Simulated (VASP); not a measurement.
# ScF3 (P4/mmm) in VASP: further runs, part 2 of 2

VASP 6.6.1.

## (4) Single point, r2SCAN (strain +0.025 along x and y, +0.000 along z)

Contents of POSCAR:

```
ScF3
1.0
    4.1127612500      0.0000000000      0.0000000000
    0.0000000000      4.1127612500      0.0000000000
    0.0000000000      0.0000000000      4.0124500000
Sc F
1 3
Direct
    0.0000000000      0.0000000000      0.0000000000
    0.5000000000      0.0000000000      0.0000000000
    0.0000000000      0.5000000000      0.0000000000
    0.0000000000      0.0000000000      0.5000000000
```

Contents of INCAR.step1:

```
  PREC = Accurate
  ENCUT = 520
  ISMEAR = 0
  SIGMA = 0.05
  LREAL = F
  LASPH = T
  NELM = 80
  NBANDS = 24
  GGA = PE
  ALGO = Normal
  EDIFF = 1E-4
  LWAVE = T
  LCHARG = F
```

Contents of INCAR.step2:

```
  PREC = Accurate
  ENCUT = 520
  EDIFF = 1E-6
  ISMEAR = 0
  SIGMA = 0.05
  LREAL = F
  LASPH = T
  NELM = 80
  ALGO = Normal
  ISIF = 2
  LWAVE = F
  LCHARG = T
  METAGGA = R2SCAN
  LMIXTAU = T
  LELF = T
  LVHAR = T
  NBANDS = 24
  ISTART = 1
```

Contents of KPOINTS:

```
regular mesh
0
Gamma
  6 6 6
```

Potentials or basis: VASP PAW PBE potentials, release 64 (Sc_sv, F).

On the command line:

```console
$ cat potpaw_PBE.64/Sc_sv/POTCAR potpaw_PBE.64/F/POTCAR > POTCAR
$ cp INCAR.step1 INCAR
$ mpirun -np 1 vasp_std > vasp.out
$ cp INCAR.step2 INCAR
$ mpirun -np 1 vasp_std > vasp.out
```

OUTCAR:

```text
PREC = Accurate
   ENCUT = 520
   EDIFF = 1E-6
   ISMEAR = 0
   LREAL = F
   LASPH = T
   NELM = 80
   ISIF = 2
   METAGGA = R2SCAN
   ISTART = 1

 ion  position               nearest neighbor table
   1  0.000  0.000  0.000-   4 2.01   4 2.01   2 2.06   3 2.06   3 2.06   2 2.06
   2  0.500  0.000  0.000-   1 2.06   1 2.06
   3  0.000  0.500  0.000-   1 2.06   1 2.06
   4  0.000  0.000  0.500-   1 2.01   1 2.01

  LATTYP: Found a simple tetragonal cell.
 ALAT       =     4.1127612500
 C/A-ratio  =     0.9756097561

  Lattice vectors:

 A1 = (   4.1127612500,   0.0000000000,   0.0000000000)
 A2 = (   0.0000000000,   4.1127612500,   0.0000000000)
 A3 = (   0.0000000000,   0.0000000000,   4.0124500000)

Analysis of symmetry for initial positions (statically):
=====================================================================
 Subroutine PRICEL returns:
 Original cell was already a primitive cell.

 Routine SETGRP: Setting up the symmetry group for a
 simple tetragonal supercell.

 Subroutine GETGRP returns: Found 16 space group operations
 (whereof 16 operations were pure point group operations)
 out of a pool of 16 trial point group operations.

The static configuration has the point symmetry D_4h.

Analysis of symmetry for dynamics (positions and initial velocities):
=====================================================================
 Subroutine PRICEL returns:
 Original cell was already a primitive cell.

 Routine SETGRP: Setting up the symmetry group for a
 simple tetragonal supercell.

 Subroutine GETGRP returns: Found 16 space group operations
 (whereof 16 operations were pure point group operations)
 out of a pool of 16 trial point group operations.

The dynamic configuration has the point symmetry D_4h.

 Subroutine INISYM returns: Found 16 space group operations
 (whereof 16 operations are pure point group operations),
 and found     1 'primitive' translations

----------------------------------------------------------------------------------------

                                     Primitive cell

  volume of cell :      67.8698

  direct lattice vectors                    reciprocal lattice vectors
     4.112761250  0.000000000  0.000000000     0.243145648  0.000000000  0.000000000
     0.000000000  4.112761250  0.000000000     0.000000000  0.243145648  0.000000000
     0.000000000  0.000000000  4.012450000     0.000000000  0.000000000  0.249224289

  length of vectors
     4.112761250  4.112761250  4.012450000     0.243145648  0.243145648  0.249224289

  position of ions in fractional coordinates (direct lattice)
     0.000000000  0.000000000  0.000000000
     0.500000000  0.000000000  0.000000000
     0.000000000  0.500000000  0.000000000
     0.000000000  0.000000000  0.500000000

  ion indices of the primitive-cell ions
   primitive index   ion index
                 1           1
                 2           2
                 3           3
                 4           4

----------------------------------------------------------------------------------------

 KPOINTS: regular mesh

Automatic generation of k-mesh.
 Grid dimensions read from file:
 generate k-points for:    6    6    6

 Generating k-lattice:

  Cartesian coordinates                     Fractional coordinates (reciprocal lattice)
     0.040524275  0.000000000  0.000000000     0.166666667  0.000000000  0.000000000
     0.000000000  0.040524275  0.000000000     0.000000000  0.166666667  0.000000000
     0.000000000  0.000000000  0.041537382     0.000000000  0.000000000  0.166666667

  Length of vectors
     0.040524275  0.040524275  0.041537382

  Shift w.r.t. Gamma in fractional coordinates (k-lattice)
     0.000000000  0.000000000  0.000000000

 Subroutine IBZKPT returns following result:
 ===========================================

 Found     40 irreducible k-points:

 Following reciprocal coordinates:
            Coordinates               Weight
  0.000000  0.000000  0.000000      1.000000
  0.166667  0.000000  0.000000      4.000000
  0.333333  0.000000  0.000000      4.000000
  0.500000  0.000000  0.000000      2.000000
  0.166667  0.166667  0.000000      4.000000
  0.333333  0.166667  0.000000      8.000000
[... 16 lines left out ...]
  0.333333  0.000000  0.333333      8.000000
  0.500000  0.000000  0.333333      4.000000
 [... further k-points ...]
   k-points           NKPTS =     40   k-points in BZ     NKDIM =     40   number of bands    NBANDS=     24
   number of dos      NEDOS =    301   number of ions     NIONS =      4
   total plane-waves  NPLWV =  30720
   dimension x,y,z NGX =    32 NGY =   32 NGZ =   30
   dimension x,y,z NGXF=    64 NGYF=   64 NGZF=   60
   ions per type =               1   3
   NGX,Y,Z   is equivalent  to a cutoff of  12.94, 12.94, 12.43 a.u.
   NGXF,Y,Z  is equivalent  to a cutoff of  25.87, 25.87, 24.86 a.u.
 SYSTEM =  unknown system
   PREC   = accura    normal or accurate (medium, high low for compatibility)
   ISTART =      1    job   : 0-new  1-cont  2-samecut
   ICHARG =      0    charge: 1-file 2-atom 10-const
   ISPIN  =      1    spin polarized calculation?
   LNONCOLLINEAR =      F non collinear calculations
   LSORBIT =      F    spin-orbit coupling
   LASPH  =      T    aspherical Exc in radial PAW
   ENCUT  =  520.0 eV  38.22 Ry    6.18 a.u.   7.65  7.65  7.46*2*pi/ulx,y,z
   NELM   =     80;   NELMIN=  2; NELMDL=  0     # of ELM steps
   EDIFF  = 0.1E-05   stopping-criterion for ELM
   LREAL  =      F    real-space projection
   EDIFFG = 0.1E-04   stopping-criterion for IOM
   NSW    =      0    number of steps for IOM
   IBRION =     -1    ionic relax: 0-MD 1-quasi-New 2-CG
   NFREE  =      0    steps in history (QN), initial steepest desc. (CG)
   ISIF   =      2    stress and relaxation
   ISYM   =      2    0-nonsym 1-usesym 2-fastsym
   POTIM  = 0.5000    time-step for ionic-motion
   TEBEG  =    0.0;   TEEND  =   0.0 temperature during run
   PSTRESS=    0.0 pullay stress
   NELECT =      32.0000    total number of electrons
   NUPDOWN=      -1.0000    fix difference up-down
   EMIN   =  10.00;   EMAX   =-10.00  energy-range for DOS
   EFERMI =   0.00;   METHOD = LEGACY
   ISMEAR =     0;   SIGMA  =   0.05  broadening in eV -4-tet -1-fermi 0-gaus
   EFERMI_NEDOS =   21; number of points for ismear=-14 and -15
   IALGO  =     38    algorithm
   IMIX   =      4    mixing-type and parameters
     AMIX     =   0.40;   BMIX     =  1.00
     AMIX_MAG =   1.60;   BMIX_MAG =  1.00
  volume/ion in A,a.u.               =      16.97       114.50
  Fermi-wavevector in a.u.,A,eV,Ry     =   1.274185  2.407861 22.089716  1.623548
  Thomas-Fermi vector in A             =   2.406967
   LORBIT       =      0    0 simple, 1 ext, 2 COOP (PROOUT), +10 PAW based schemes
   METAGGA = R2SCAN    functional components
   LHFCALC =     F    Hartree Fock is set to
   AEXX    =    0.0000 exact exchange contribution
   IVDW    =     0    specifies the selected vdW correction
   LEPSILON=     F    determine dielectric tensor
   LRPA    =     F    only Hartree local field effects (RPA)
 non-spin polarized calculation
 Gauss-broadening in eV      SIGMA  =   0.05
  energy-cutoff  :      520.00
  volume of cell :       67.87
 maximum number of plane-waves:      1847
 NGX is ok and might be reduce to    32
   NGX = 15   NGY = 15   NGZ = 15

 number of electron      32.0000008 magnetization

 Free energy of the ion-electron system (eV)
  ---------------------------------------------------
  ext. energy  EPLUGINS =         0.00000000
  ---------------------------------------------------
  free energy    TOTEN  =       -37.60097821 eV

  energy without entropy =      -37.60097821  energy(sigma->0) =      -37.60097821

 E-fermi :  -3.8802     XC(G=0):  -8.4230

 val. band max:       -4.1956662142   @ k =   0.5000   0.5000   0.5000
 cond. band min:       2.5254112861   @ k =   0.0000   0.0000   0.0000
 fundamental gap:      6.7210775003
 Fermi energy:        -3.8801987294

 k-point     1 :       0.0000    0.0000    0.0000
  band No.  band energies     occupation
      1     -52.1850      2.00000
      2     -29.8767      2.00000
      3     -29.8238      2.00000
      4     -29.8238      2.00000
      5     -25.5291      2.00000
      6     -25.1351      2.00000
[... 637 lines left out ...]
     23       8.7384      0.00000
     24      10.5871      0.00000

 [... further k-points ...]

------------------------ aborting loop because EDIFF is reached ----------------------------------------

  FORCE on cell =-STRESS in cart. coord.  units (eV):
  Direction    XX          YY          ZZ          XY          YZ          ZX
  --------------------------------------------------------------------------------------
  -------------------------------------------------------------------------------------
  Total       -1.8219783     -1.8219783      0.5367902      0.0000000      0.0000000      0.0000000
  in kB      -43.0107624    -43.0107624     12.6718061      0.0000000      0.0000000      0.0000000
  external PRESSURE =     -24.4499062 kB  Pullay stress =       0.0000000 kB

 VOLUME and BASIS-vectors are now :
 -----------------------------------------------------------------------------
  energy-cutoff  :      520.00
  volume of cell :       67.87
      direct lattice vectors                 reciprocal lattice vectors
     4.112761250  0.000000000  0.000000000     0.243145648  0.000000000  0.000000000
     0.000000000  4.112761250  0.000000000     0.000000000  0.243145648  0.000000000
     0.000000000  0.000000000  4.012450000     0.000000000  0.000000000  0.249224289

 POSITION                                       TOTAL-FORCE (eV/Angst)
 -----------------------------------------------------------------------------------
      0.00000      0.00000      0.00000         0.000000      0.000000      0.000000
      2.05638      0.00000      0.00000         0.000000      0.000000      0.000000
      0.00000      2.05638      0.00000         0.000000      0.000000      0.000000
      0.00000      0.00000      2.00623         0.000000      0.000000      0.000000
 -----------------------------------------------------------------------------------
    total drift:                                0.000000      0.000000     -0.000000

  FREE ENERGIE OF THE ION-ELECTRON SYSTEM (eV)
  ---------------------------------------------------
  free  energy   TOTEN  =       -37.6009782087 eV

  energy  without entropy=      -37.6009782087  energy(sigma->0) =      -37.60097821
```

Run time: 91 s. Hardware: 1 thread of Intel Xeon Platinum 8559C (Emerald Rapids), shared host; peak memory 0.21 GiB.

What came out:

* Free energy: -37.6010 eV
* Pressure: -2.4 GPa
* Band gap on the k mesh: 6.72 eV (least direct gap 7.23 eV)

Stress tensor (GPa, compression positive):
```
-4.30  0.00  0.00
 0.00 -4.30  0.00
 0.00  0.00  1.27
```

Levels at points of the mesh, in eV from the valence-band top:
```
           k point  band 12  band 13  band 14  band 15  band 16  band 17  band 18  band 19  band 20  band 21
(0.00, 0.00, 0.00)    -0.76    -0.56    -0.51    -0.51    -0.51     6.72     6.72     6.73     8.09     8.18
(0.50, 0.00, 0.00)    -1.00    -0.98    -0.73    -0.73    -0.53     6.75     7.47     7.47     8.21     9.41
(0.50, 0.50, 0.00)    -1.17    -1.17    -0.97    -0.97    -0.01     7.49     7.49     8.05     8.93    10.68
(0.00, 0.00, 0.50)    -1.39    -1.11    -0.63    -0.50    -0.50     6.77     7.59     7.59     8.12     9.47
(0.50, 0.00, 0.50)    -1.32    -0.97    -0.85    -0.83    -0.12     7.51     7.62     8.15     8.76    10.91
(0.50, 0.50, 0.50)    -2.24    -1.97    -0.12    -0.12     0.00     8.09     8.18     8.18    10.69    10.99
```

Caveat: the cell differs from its parent crystal (strain +0.025 along x and y, +0.000 along z); the PAW data sets were made with another functional, which shifts forces and pressure a little. A k mesh can miss the band edges.

## (5) Single point, r2SCAN (strain +0.050 along x and y, +0.000 along z)

POSCAR: that of step 4 with these lines changed.

```diff
@@ -2,4 +2,4 @@
 1.0
-    4.1127612500      0.0000000000      0.0000000000
-    0.0000000000      4.1127612500      0.0000000000
+    4.2130725000      0.0000000000      0.0000000000
+    0.0000000000      4.2130725000      0.0000000000
     0.0000000000      0.0000000000      4.0124500000
```

Contents of INCAR.step1:

```
SYSTEM = ScF3
PREC = Accurate ; ENCUT = 520
ISMEAR = 0 ; SIGMA = 0.05
LREAL = .FALSE. ; LASPH = .TRUE.
NELM = 80 ; NBANDS = 24
GGA = PE ; ALGO = Normal
EDIFF = 1E-4 ; LWAVE = .TRUE.
LCHARG = .FALSE.
```

Contents of INCAR.step2:

```
SYSTEM = ScF3
PREC = Accurate ; ENCUT = 520
EDIFF = 1E-7 ; ISMEAR = 0
SIGMA = 0.05 ; LREAL = .FALSE.
LASPH = .TRUE. ; NELM = 80
ALGO = Normal ; ISIF = 2
LWAVE = .FALSE. ; LCHARG = .FALSE.
METAGGA = R2SCAN ; LMIXTAU = .TRUE.
NBANDS = 24 ; ISTART = 1
```

Contents of KPOINTS:

```
Automatic mesh
0
G
  6 6 6
  0 0 0
```

On the command line:

```console
$ cat potpaw_PBE.64/Sc_sv/POTCAR potpaw_PBE.64/F/POTCAR > POTCAR
$ cp INCAR.step1 INCAR
$ mpirun -np 1 vasp_std > vasp.out
$ cp INCAR.step2 INCAR
$ mpirun -np 1 vasp_std > vasp.out
```

Wall time 1.7 min (1 thread of Intel Xeon Platinum 8559C (Emerald Rapids), shared host); peak memory 0.21 GiB.

It converged, with:

| Quantity | Value |
| --- | --- |
| Free energy | -37.4650 eV |
| Pressure | -5.9 GPa |
| Band gap on the k mesh | 6.35 eV (least direct gap 6.80 eV) |

Stress tensor (GPa, compression positive):
```
-9.08  0.00  0.00
 0.00 -9.08  0.00
 0.00  0.00  0.45
```

Levels at points of the mesh, in eV from the valence-band top:
```csv
k point,band 13,band 14,band 15,band 16,band 17,band 18,band 19,band 20
"(0.00, 0.00, 0.00)",-0.57,-0.47,-0.47,-0.45,6.35,6.35,6.36,7.51
"(0.50, 0.00, 0.00)",-0.89,-0.86,-0.69,-0.50,6.38,6.99,7.00,7.68
"(0.50, 0.50, 0.00)",-1.43,-0.85,-0.85,-0.01,7.01,7.01,7.51,8.44
"(0.00, 0.00, 0.50)",-1.01,-0.58,-0.46,-0.46,6.40,7.22,7.22,7.54
"(0.50, 0.00, 0.50)",-0.86,-0.78,-0.74,-0.22,7.04,7.24,7.69,8.14
"(0.50, 0.50, 0.50)",-1.75,-0.21,-0.21,0.00,7.55,7.72,7.72,9.87
```

Caveat: the cell differs from its parent crystal (strain +0.050 along x and y, +0.000 along z); the cell stands under tension; the PAW data sets were made with another functional, which shifts forces and pressure a little. A k mesh can miss the band edges.

## (6) Single point, r2SCAN (strain +0.025 along x and y, +0.050 along z)

Contents of POSCAR:

```
ScF3
1.0
    4.1127612500      0.0000000000      0.0000000000
    0.0000000000      4.1127612500      0.0000000000
    0.0000000000      0.0000000000      4.2130725000
Sc F
1 3
Direct
    0.0000000000      0.0000000000      0.0000000000
    0.5000000000      0.0000000000      0.0000000000
    0.0000000000      0.5000000000      0.0000000000
    0.0000000000      0.0000000000      0.5000000000
```

Contents of INCAR.step1:

```
SYSTEM = ScF3
ALGO = Normal
EDIFF = 1E-4
ENCUT = 520
GGA = PE
ISMEAR = 0
LASPH = .True.
LCHARG = .False.
LREAL = .False.
LWAVE = .True.
NBANDS = 24
NELM = 60
PREC = Accurate
SIGMA = 0.05
```

Contents of INCAR.step2:

```
SYSTEM = ScF3
ALGO = Normal
EDIFF = 1E-6
ENCUT = 520
ISIF = 2
ISMEAR = 0
ISTART = 1
LASPH = .True.
LCHARG = .False.
LMIXTAU = .True.
LREAL = .False.
LWAVE = .False.
METAGGA = R2SCAN
NBANDS = 24
NELM = 60
PREC = Accurate
SIGMA = 0.05
```

Contents of KPOINTS:

```
k-points
0
Gamma
  6 6 6
  0 0 0
```

Potentials or basis: VASP PAW PBE potentials, release 64 (Sc_sv, F).

On the command line:

```console
$ cat potpaw_PBE.64/Sc_sv/POTCAR potpaw_PBE.64/F/POTCAR > POTCAR
$ cp INCAR.step1 INCAR
$ mpirun -np 1 vasp_std > vasp.out
$ cp INCAR.step2 INCAR
$ mpirun -np 1 vasp_std > vasp.out
```

Run time: 82 s. Hardware: 1 thread of Intel Xeon Platinum 8559C (Emerald Rapids), shared host; peak memory 0.22 GiB.

Results (log left out):

| Item | Value |
| --- | --- |
| Free energy | -37.5155 eV |
| Pressure | -6.3 GPa |
| Band gap on the k mesh | 6.47 eV (least direct gap 6.84 eV) |

Stress tensor (GPa, compression positive):
```
-4.85  0.00  0.00
 0.00 -4.85  0.00
 0.00  0.00 -9.10
```

Levels at points of the mesh, in eV from the valence-band top:
| k point | band 12 | band 13 | band 14 | band 15 | band 16 | band 17 | band 18 | band 19 | band 20 | band 21 |
| --- | --- | --- | --- | --- | --- | --- | --- | --- | --- | --- |
| (0.00, 0.00, 0.00) | -0.65 | -0.65 | -0.56 | -0.37 | -0.37 | 6.47 | 6.47 | 6.47 | 7.66 | 7.80 |
| (0.50, 0.00, 0.00) | -1.14 | -1.10 | -0.59 | -0.55 | -0.37 | 6.50 | 7.21 | 7.22 | 7.73 | 8.97 |
| (0.50, 0.50, 0.00) | -1.13 | -1.13 | -0.64 | -0.64 | -0.15 | 7.25 | 7.25 | 7.79 | 8.26 | 10.39 |
| (0.00, 0.00, 0.50) | -0.76 | -0.76 | -0.74 | -0.65 | -0.65 | 6.49 | 7.11 | 7.11 | 7.82 | 8.89 |
| (0.50, 0.00, 0.50) | -1.12 | -0.98 | -0.96 | -0.74 | 0.00 | 7.14 | 7.23 | 7.70 | 8.39 | 10.18 |
| (0.50, 0.50, 0.50) | -1.89 | -1.89 | -0.15 | 0.00 | 0.00 | 7.74 | 7.74 | 7.81 | 10.11 | 10.39 |

Caveat: the cell differs from its parent crystal (strain +0.025 along x and y, +0.050 along z); the cell stands under tension; the PAW data sets were made with another functional, which shifts forces and pressure a little.

## (7) The runs side by side

| cell | gap on the mesh (eV) | pressure (GPa) |
| --- | --- | --- |
| a = 4.113, b = 4.113, c = 3.912 Å, 4 atoms | 6.78 | 0.3 |
| a = 4.012, b = 4.012, c = 4.213 Å, 4 atoms | 6.67 | -2.1 |
| a = 4.113, b = 4.113, c = 4.012 Å, 4 atoms | 6.72 | -2.4 |
| a = 4.213, b = 4.213, c = 4.012 Å, 4 atoms | 6.35 | -5.9 |
| a = 4.113, b = 4.113, c = 4.213 Å, 4 atoms | 6.47 | -6.3 |

Alike in all rows: task single point; level r2SCAN; potentials or basis VASP PAW PBE potentials, release 64 (Sc_sv, F); no spin polarisation; k mesh 6 × 6 × 6; cutoff (eV) 520; smearing gaussian 0.05 eV.

Caveats: the PAW data sets were made with another functional, which shifts forces and pressure a little; the cell stands under tension (at least some runs).

Absolute energies hang on the potentials; compare differences alone.
